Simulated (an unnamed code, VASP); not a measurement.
**Cross-check of Ba2TeSe between VASP and the unnamed code**

Wanted: the spread between two codes on one cell, functional and k mesh. The cell is invented: As first built, before any earlier steps moved the atoms (in the runner's words): it takes the TePb2Se structure with some of its atoms replaced by other elements, volume scaled by an estimate. It may not be a known or stable phase. The cell is taken from a series of VASP runs on this material, whose earlier steps may have relaxed, scaled or displaced it; both programs get it as it stands.

Method: plane waves, with VASP 6.6.1 beside it; relaxation of cell and atoms at RPBE, in the unnamed code.

## Step 1: The structure

It takes space group R-3m (No. 166, trigonal). Conventional cell: a = 4.933 Å, b = 4.933 Å, c = 24.222 Å, α = 90.00°, β = 90.00°, γ = 120.00°. Nearest to Ba lie 3 Se at 3.43 Å and 3 Te at 3.56 Å. Te has 6 Ba at 3.56 Å nearest. Se has 6 Ba at 3.43 Å nearest. As first built, before any earlier steps moved the atoms (in the runner's words): sites of the TePb2Se structure (space group 166) filled with other elements, volume scaled by an estimate. Farther neighbours and most contacts between anions are not listed.

As a file:

```cif
data_structure
_symmetry_space_group_name_H-M 'P 1'
_symmetry_Int_Tables_number 1
_cell_length_a 8.5616
_cell_length_b 8.5616
_cell_length_c 8.5616
_cell_angle_alpha 33.490
_cell_angle_beta 33.490
_cell_angle_gamma 33.490
_cell_volume 170.18
loop_
_atom_site_label
_atom_site_type_symbol
_atom_site_fract_x
_atom_site_fract_y
_atom_site_fract_z
_atom_site_occupancy
Ba1 Ba 0.74533 0.74533 0.74533 1
Ba2 Ba 0.25467 0.25467 0.25467 1
Te3 Te 0.50000 0.50000 0.50000 1
Se4 Se 0.00000 0.00000 0.00000 1
```

## Step 2: VASP: relaxation of cell and atoms, RPBE

The relaxed volume is the usual yardstick between codes: its relative difference is about their pressure difference at one cell divided by the bulk modulus.

Lines of VASP's logs that name or quote its potential files are left out.

The input, INCAR:

```
SYSTEM = Ba2TeSe
PREC = Accurate
ENCUT = 400
EDIFF = 1E-06
NELM = 100
ISMEAR = 0
SIGMA = 0.05
LREAL = .FALSE.
ALGO = Normal
GGA = RP
NBANDS = 22
LORBIT = 11
LWAVE = .FALSE.
LCHARG = .FALSE.
KPAR = 2
IBRION = 2
NSW = 60
ISIF = 3
EDIFFG = -0.01
```

The input, POSCAR:

```
Ba2TeSe
1.0
    2.4666814261      1.4241387789      8.0739036633
   -2.4666814261      1.4241387789      8.0739036633
    0.0000000000     -2.8482775577      8.0739036633
Ba Te Se
2 1 1
Direct
    0.7453289299      0.7453289299      0.7453289299
    0.2546710701      0.2546710701      0.2546710701
    0.5000000000      0.5000000000      0.5000000000
    0.0000000000      0.0000000000      0.0000000000
```

The input, KPOINTS:

```
Automatic mesh
0
Gamma
5 5 5
0 0 0
```

The projector-augmented-wave data sets are Ba_sv, Te and Se (PBE family, release 64).

Started as:

```sh
> mpirun -np 2 vasp_std
```

Numbers of over 12 decimals in the logs are rounded to 6 here.

Output:

```text
[banner, memory and clock lines left out]
running    2 mpi-ranks, on    1 nodes
 distrk:  each k-point on    1 cores,    2 groups
 distr:  one band on    1 cores,    1 groups

 POSCAR found type information on POSCAR BaTeSe
 POSCAR found :  3 types and       4 ions
|                                                                             |
|               ----> ADVICE to this user running VASP <----                  |
|                                                                             |
|     You enforced a specific xc type in the INCAR file but a different       |
|     [... a line on the potential file left out ...]
|     I HOPE YOU KNOW WHAT YOU ARE DOING!                                     |
|                                                                             |

 LDA part: xc-table for (Slater+PW92), standard interpolation
 POSCAR, INCAR and KPOINTS ok, starting setup
 FFT: planning ... GRIDC
 FFT: planning ... GRID_SOFT
 FFT: planning ... GRID
 WAVECAR not read
 entering main loop
       N       E                     dE             d eps       ncg     rms          rms(c)
DAV:   1     0.185478629226E+03    0.18548E+03   -0.11286E+04   836   0.985E+02
DAV:   2    -0.299272026421E+01   -0.18847E+03   -0.17889E+03  1092   0.202E+02
DAV:   3    -0.168137660129E+02   -0.13821E+02   -0.13749E+02  1152   0.600E+01
DAV:   4    -0.173356491183E+02   -0.52188E+00   -0.52149E+00  1318   0.101E+01
DAV:   5    -0.173407952917E+02   -0.51462E-02   -0.51456E-02  1070   0.109E+00    0.515E+00
DAV:   6    -0.169155126598E+02    0.42528E+00   -0.96649E-01  1028   0.392E+00    0.345E+00
DAV:   7    -0.169598585183E+02   -0.44346E-01   -0.61662E-01  1204   0.319E+00    0.149E+00
DAV:   8    -0.169881863976E+02   -0.28328E-01   -0.77998E-02  1048   0.140E+00    0.327E-01
DAV:   9    -0.169953573051E+02   -0.71709E-02   -0.10855E-02  1040   0.616E-01    0.146E-01
DAV:  10    -0.169988259939E+02   -0.34687E-02   -0.40246E-03  1022   0.322E-01    0.743E-02
DAV:  11    -0.169999003764E+02   -0.10744E-02   -0.21059E-03  1022   0.225E-01    0.281E-02
DAV:  12    -0.169999396735E+02   -0.39297E-04   -0.14319E-04  1240   0.519E-02    0.127E-02
DAV:  13    -0.169999553916E+02   -0.15718E-04   -0.43769E-05  1034   0.315E-02    0.610E-03
DAV:  14    -0.169999566509E+02   -0.12593E-05   -0.33066E-06   936   0.806E-03    0.372E-03
DAV:  15    -0.169999571561E+02   -0.50524E-06   -0.43803E-07   730   0.447E-03
   1 F= -.16999957E+02 E0= -.16999957E+02  d E =-.170000E+02
 curvature:   0.00 expect dE= 0.000E+00 dE for cont linesearch  0.000E+00
 trial: gam= 0.00000 g(F)=  0.147E-04 g(S)=  0.159E-04 ort = 0.000E+00 (trialstep = 0.100E+01)
 search vector abs. value=  0.306E-04
 bond charge predicted
       N       E                     dE             d eps       ncg     rms          rms(c)
DAV:   2    -0.169999981002E+02    0.47237E-05   -0.63191E-05  1054   0.451E-02    0.114E-02
DAV:   3    -0.169999945862E+02    0.35139E-05   -0.61655E-06  1046   0.149E-02    0.394E-03
DAV:   4    -0.169999947143E+02   -0.12806E-06   -0.85610E-07   730   0.558E-03
   2 F= -.16999995E+02 E0= -.16999995E+02  d E =-.375581E-04
 trial-energy change:   -0.000038  1 .order   -0.000025   -0.000031   -0.000020
 step:   2.8089(harm=  2.8089)  dis= 0.00167  next Energy=   -17.000000 (dE=-0.429E-04)
 reached required accuracy - stopping structural energy minimisation
```

Hardware: 2 MPI ranks of Intel Xeon 6975P-C (Granite Rapids), shared host.

OUTCAR, selected parts (step 2):

```text
ion  position               nearest neighbor table
   1  0.745  0.745  0.745-   4 3.43   4 3.43   4 3.43   3 3.56   3 3.56   3 3.56
   2  0.255  0.255  0.255-   4 3.43   4 3.43   4 3.43   3 3.56   3 3.56   3 3.56
   3  0.500  0.500  0.500-   2 3.56   1 3.56   2 3.56   2 3.56   1 3.56   1 3.56
   4  0.000  0.000  0.000-   1 3.43   2 3.43   1 3.43   1 3.43   2 3.43   2 3.43

  LATTYP: Found a trigonal (rhomboedric) cell.
 ALAT       =     8.5615774764
 COS(alpha) =     0.8339845371

 Subroutine GETGRP returns: Found 12 space group operations
 (whereof 12 operations were pure point group operations)

The static configuration has the point symmetry D_3d.

 Found     19 irreducible k-points:

   k-points           NKPTS =     19   k-points in BZ     NKDIM =     19   number of bands    NBANDS=     22

   dimension x,y,z NGX =    56 NGY =   56 NGZ =   56
   dimension x,y,z NGXF=   112 NGYF=  112 NGZF=  112

   ENCUT  =  400.0 eV  29.40 Ry    5.42 a.u.  13.96 13.96 13.96*2*pi/ulx,y,z

   NELECT =      32.0000    total number of electrons

 k-points in reciprocal lattice and weights: Automatic mesh
   0.00000000  0.00000000  0.00000000       0.008
   0.20000000 -0.00000000 -0.00000000       0.048
   0.40000000  0.00000000  0.00000000       0.048
   0.20000000  0.20000000  0.00000000       0.048
   0.40000000  0.20000000  0.00000000       0.096
  -0.40000000  0.20000000 -0.00000000       0.096
  -0.20000000  0.20000000  0.00000000       0.048
   0.40000000  0.40000000  0.00000000       0.048
  -0.40000000  0.40000000  0.00000000       0.048
[...]
0.40000000  0.40000000  0.40000000       0.016
  -0.40000000  0.40000000  0.40000000       0.048

 average (electrostatic) potential at core
       1 -37.7940       2 -37.7940       3 -90.9134       4 -54.9439

 E-fermi :   1.8736

 k-point     1 :       0.0000    0.0000    0.0000
  band No.  band energies     occupation
    ...
     12       0.4628      2.00000
     13       0.4628      2.00000
     14       1.4836      2.00000
     15       1.5960      2.00000
     16       1.5960      2.00000
     17       4.3111      0.00000
     18       4.8099      0.00000
     19       4.8099      0.00000
     20       4.8113      0.00000
     21       5.4038      0.00000
    ...

 k-point     2 :       0.2000   -0.0000   -0.0000
  band No.  band energies     occupation
    ...
     12       0.4437      2.00000
     13       0.5252      2.00000
     14       0.7967      2.00000
     15       1.2119      2.00000
     16       1.3739      2.00000
     17       4.5545      0.00000
     18       4.9748      0.00000
     19       5.4520      0.00000
     20       5.4603      0.00000
     21       5.6613      0.00000
    ...

 k-point     3 :       0.4000    0.0000    0.0000
  band No.  band energies     occupation
    ...
     12       0.2413      2.00000
     13       0.6077      2.00000
     14       0.6239      2.00000
     15       0.8058      2.00000
     16       1.1063      2.00000
     17       4.3885      0.00000
     18       4.8090      0.00000
     19       6.1239      0.00000
     20       6.3913      0.00000
     21       6.5463      0.00000
    ...

  Total       -0.0064517     -0.0064517      0.0223790      0.0000000      0.0000000      0.0000000
  in kB       -0.0607509     -0.0607508      0.2107248      0.0000000      0.0000000      0.0000000
  external PRESSURE =       0.0297410 kB  Pullay stress =       0.0000000 kB

  energy-cutoff  :      400.00
  volume of cell :      170.15
      direct lattice vectors                 reciprocal lattice vectors
     2.466126364  1.423818314  8.076328083     0.202747113  0.117056134  0.041272882
    -2.466126364  1.423818314  8.076328083    -0.202747113  0.117056134  0.041272882
     0.000000000 -2.847636628  8.076328083     0.000000000 -0.234112267  0.041272882

 POSITION                                       TOTAL-FORCE (eV/Angst)
 -----------------------------------------------------------------------------------
      0.00000      0.00000     18.05916        -0.000000      0.000000      0.008448
      0.00000      0.00000      6.16983        -0.000000     -0.000000     -0.008448
      0.00000      0.00000     12.11449         0.000000      0.000000     -0.000000
     -2.46613     -1.42382     16.15266        -0.000000      0.000000     -0.000000
 -----------------------------------------------------------------------------------
    total drift:                                0.000000     -0.000000      0.000000

  FREE ENERGIE OF THE ION-ELECTRON SYSTEM (eV)
  ---------------------------------------------------
  free  energy   TOTEN  =       -16.9999947143 eV

  energy  without entropy=      -16.9999947143  energy(sigma->0) =      -16.99999471

 reached required accuracy - stopping structural energy minimisation

 total charge
# of ion       s       p       d       tot
------------------------------------------
    1        2.008   5.625   0.235   7.869
    2        2.008   5.625   0.235   7.869
    3        1.335   2.129   0.003   3.467
    4        1.432   2.421   0.002   3.855
--------------------------------------------------
tot          6.783  15.800   0.475  23.058

[... 3 further parts left out ...]
```

CONTCAR:

```
Ba2TeSe
   1.00000000000000
     2.4661263638166657    1.4238183138157170    8.0763280829188790
    -2.4661263638166657    1.4238183138157170    8.0763280829188790
     0.0000000000000000   -2.8476366275314264    8.0763280829188737
  Ba              Te              Se
     2     1     1
Direct
     0.7453535017897108    0.7453535017897108    0.7453535017897108
     0.2546464982102891    0.2546464982102891    0.2546464982102891
     0.5000000000000000    0.5000000000000000    0.5000000000000000
     0.0000000000000000    1.0000000000000000    1.0000000000000000
```

(Continued in part 2 of 2.)

[Lines on the potential files, build, host, timing and source positions are cut from VASP's logs without a mark.]

[Logs are printed without paths, hosts, clocks, repeated set-up lines and the standing remarks that a program may print on its own settings, such as how far it seeks lower states.]

[Hosts, paths, dates, database ids (printed as entryN), source tags and the programs' standing remarks are cut or masked in the printed files.]
